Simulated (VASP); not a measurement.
# GaN (P2_1) in VASP: a series of runs, part 2 of 2

VASP 6.6.1.

## 3. Single point, PBE

File INCAR:

```
PREC = Accurate ; ENCUT = 520
EDIFF = 1E-6 ; ISMEAR = 0
SIGMA = 0.02 ; LREAL = False
LASPH = True ; NELM = 80
ALGO = Normal ; ISIF = 2
LWAVE = False ; LCHARG = False
GGA = PE ; NBANDS = 26
```

File KPOINTS:

```
regular mesh
0
Gamma
  12 12 6
```

File POSCAR:

```
GaN
1.0
    3.0252675935     -0.0024296315      0.0000000000
   -1.5149058014      2.8387275098      0.0000000000
    0.0000000000      0.0000000000      5.2901469944
Ga N
2 2
Direct
    0.6639917899      0.3281468696      0.5017291711
    0.3360082101      0.6718531304      1.0017291711
    0.6590317422      0.3187563592      0.8732708289
    0.3409682578      0.6812436408      0.3732708289
```

Potentials or basis: VASP PAW PBE potentials, release 64 (Ga_d, N).

Started as:

```bash
$ cat potpaw_PBE.64/Ga_d/POTCAR potpaw_PBE.64/N/POTCAR > POTCAR
$ mpirun -np 1 vasp_std > vasp.out
```

OUTCAR:

```text
PREC = Accurate
   ENCUT = 520
   EDIFF = 1E-6
   ISMEAR = 0
   LREAL = False
   LASPH = True
   NELM = 80
   ISIF = 2
   GGA = PE

 ion  position               nearest neighbor table
   1  0.664  0.328  0.502-   4 1.94   4 1.94   4 1.96   3 1.97
   2  0.336  0.672  0.002-   3 1.94   3 1.94   3 1.96   4 1.97
   3  0.659  0.319  0.873-   2 1.94   2 1.94   2 1.96   1 1.97
   4  0.341  0.681  0.373-   1 1.94   1 1.94   1 1.96   2 1.97

  LATTYP: Found a simple monoclinic cell.
 ALAT       =     3.0252685691
 B/A-ratio  =     1.7486536727
 C/A-ratio  =     1.0621783983
 COS(beta)  =    -0.4693144978

  Lattice vectors:

 A1 = (   3.0252675935,  -0.0024296315,   0.0000000000)
 A2 = (   0.0000000000,   0.0000000000,   5.2901469944)
 A3 = (  -1.5103617921,  -2.8362978783,   0.0000000000)

Analysis of symmetry for initial positions (statically):
=====================================================================
 Subroutine PRICEL returns:
 Original cell was already a primitive cell.

 Routine SETGRP: Setting up the symmetry group for a
 simple monoclinic supercell.

 Subroutine GETGRP returns: Found  2 space group operations
 (whereof  1 operations were pure point group operations)
 out of a pool of  4 trial point group operations.

The static configuration has the point symmetry C_1 .
 The point group associated with its full space group is C_2 .

Analysis of symmetry for dynamics (positions and initial velocities):
=====================================================================
 Subroutine PRICEL returns:
 Original cell was already a primitive cell.

 Routine SETGRP: Setting up the symmetry group for a
 simple monoclinic supercell.

 Subroutine GETGRP returns: Found  2 space group operations
 (whereof  1 operations were pure point group operations)
[... 116 lines left out ...]
   TEBEG  =    0.0;   TEEND  =   0.0 temperature during run
   PSTRESS=    0.0 pullay stress
   NELECT =      36.0000    total number of electrons
   NUPDOWN=      -1.0000    fix difference up-down
   EMIN   =  10.00;   EMAX   =-10.00  energy-range for DOS
   EFERMI =   0.00;   METHOD = LEGACY
   ISMEAR =     0;   SIGMA  =   0.02  broadening in eV -4-tet -1-fermi 0-gaus
   EFERMI_NEDOS =   21; number of points for ismear=-14 and -15
   IALGO  =     38    algorithm
   IMIX   =      4    mixing-type and parameters
     AMIX     =   0.40;   BMIX     =  1.00
     AMIX_MAG =   1.60;   BMIX_MAG =  1.00
  volume/ion in A,a.u.               =      11.35        76.61
  Fermi-wavevector in a.u.,A,eV,Ry     =   1.515140  2.863199 31.234186  2.295648
  Thomas-Fermi vector in A             =   2.624703
   LORBIT       =      0    0 simple, 1 ext, 2 COOP (PROOUT), +10 PAW based schemes
   GGA     = PE    functional components
   LHFCALC =     F    Hartree Fock is set to
   AEXX    =    0.0000 exact exchange contribution
   IVDW    =     0    specifies the selected vdW correction
   LEPSILON=     F    determine dielectric tensor
   LRPA    =     F    only Hartree local field effects (RPA)
 non-spin polarized calculation
 Gauss-broadening in eV      SIGMA  =   0.02
  energy-cutoff  :      520.00
  volume of cell :       45.41
 maximum number of plane-waves:      1244
   NGX = 11   NGY = 11   NGZ = 19

 number of electron      35.9999997 magnetization

 Free energy of the ion-electron system (eV)
  ---------------------------------------------------
  ext. energy  EPLUGINS =         0.00000000
  ---------------------------------------------------
  free energy    TOTEN  =       -24.16525680 eV

  energy without entropy =      -24.16525680  energy(sigma->0) =      -24.16525680

 E-fermi :   5.8714     XC(G=0): -11.7116

 val. band max:        5.7291455148   @ k =   0.0000   0.0000   0.0000
 cond. band min:       7.2017756891   @ k =   0.0000   0.0000   0.0000
 fundamental gap:      1.4726301743
 Fermi energy:         5.8714219483

 k-point     1 :       0.0000    0.0000    0.0000
  band No.  band energies     occupation
      1     -10.6332      2.00000
      2      -9.7167      2.00000
      3      -8.1029      2.00000
      4      -8.1000      2.00000
      5      -8.0278      2.00000
      6      -8.0258      2.00000
[... 685 lines left out ...]
     25      18.0352      0.00000
     26      18.4053      0.00000

 [... further k-points ...]
[... 5 lines left out ...]
  --------------------------------------------------------------------------------------
  -------------------------------------------------------------------------------------
  Total        5.3120768      0.0304994      0.0148142      0.0399750      0.0000000      0.0000000
  in kB      187.4156538      1.0760503      0.5226599      1.4103616      0.0000000      0.0000000
  external PRESSURE =      63.0047880 kB  Pullay stress =       0.0000000 kB

 VOLUME and BASIS-vectors are now :
 -----------------------------------------------------------------------------
  energy-cutoff  :      520.00
  volume of cell :       45.41
      direct lattice vectors                 reciprocal lattice vectors
     3.025267594 -0.002429631  0.000000000     0.330691002  0.176475451  0.000000000
    -1.514905801  2.838727510  0.000000000     0.000283034  0.352421557  0.000000000
     0.000000000  0.000000000  5.290146994     0.000000000  0.000000000  0.189030664

 POSITION                                       TOTAL-FORCE (eV/Angst)
 -----------------------------------------------------------------------------------
      1.51164      0.92991      2.65422         0.000014      0.001400     -0.001512
     -0.00128      1.90639      0.00915        -0.000014     -0.001400     -0.001512
      1.51086      0.90326      4.61973         0.000035      0.000460      0.001512
     -0.00050      1.93304      1.97466        -0.000035     -0.000460      0.001512
 -----------------------------------------------------------------------------------
    total drift:                               -0.000001     -0.000000     -0.001474

  FREE ENERGIE OF THE ION-ELECTRON SYSTEM (eV)
  ---------------------------------------------------
  free  energy   TOTEN  =       -24.1652568008 eV

  energy  without entropy=      -24.1652568008  energy(sigma->0) =      -24.16525680
```

OSZICAR:

```text
N       E                     dE             d eps       ncg     rms          rms(c)
DAV:   1     0.277508441196E+03    0.27751E+03   -0.17696E+04 16944   0.259E+03
DAV:   2     0.768472489204E+01   -0.26982E+03   -0.25483E+03 16562   0.486E+02
DAV:   3    -0.270261332163E+02   -0.34711E+02   -0.34216E+02 18358   0.142E+02
DAV:   4    -0.281824330524E+02   -0.11563E+01   -0.11515E+01 18274   0.279E+01
DAV:   5    -0.282069838395E+02   -0.24551E-01   -0.24522E-01 18926   0.391E+00    0.110E+01
DAV:   6    -0.240879396678E+02    0.41190E+01   -0.10229E+01 25544   0.494E+01    0.307E+00
DAV:   7    -0.241846430444E+02   -0.96703E-01   -0.14244E+00 16338   0.905E+00    0.271E+00
DAV:   8    -0.241781100209E+02    0.65330E-02   -0.14741E-01 25372   0.501E+00    0.752E-01
DAV:   9    -0.241647538768E+02    0.13356E-01   -0.45971E-02 25164   0.362E+00    0.334E-01
DAV:  10    -0.241652935193E+02   -0.53964E-03   -0.40899E-03 16214   0.421E-01    0.637E-02
DAV:  11    -0.241652555958E+02    0.37924E-04   -0.38017E-04 23102   0.362E-01    0.352E-02
DAV:  12    -0.241652548007E+02    0.79508E-06   -0.46147E-05 19798   0.622E-02    0.842E-03
DAV:  13    -0.241652566094E+02   -0.18087E-05   -0.84914E-06 21420   0.281E-02    0.589E-03
DAV:  14    -0.241652568008E+02   -0.19146E-06   -0.12020E-06 11158   0.880E-03
   1 F= -.24165257E+02 E0= -.24165257E+02  d E =-.137352E-26
```

Run time: 5.1 min. Hardware: 1 thread of Intel Xeon Platinum 8488C (Sapphire Rapids), shared host; peak memory 0.38 GiB.

What came out:

```
Free energy            : -24.1653 eV
Pressure               : 6.3 GPa
Band gap on the k mesh : 1.47 eV, direct
```

Forces on the atoms (eV/Å):
```
Ga   0.000  0.001 -0.002
Ga   0.000 -0.001 -0.002
N    0.000  0.000  0.002
N    0.000  0.000  0.002
```
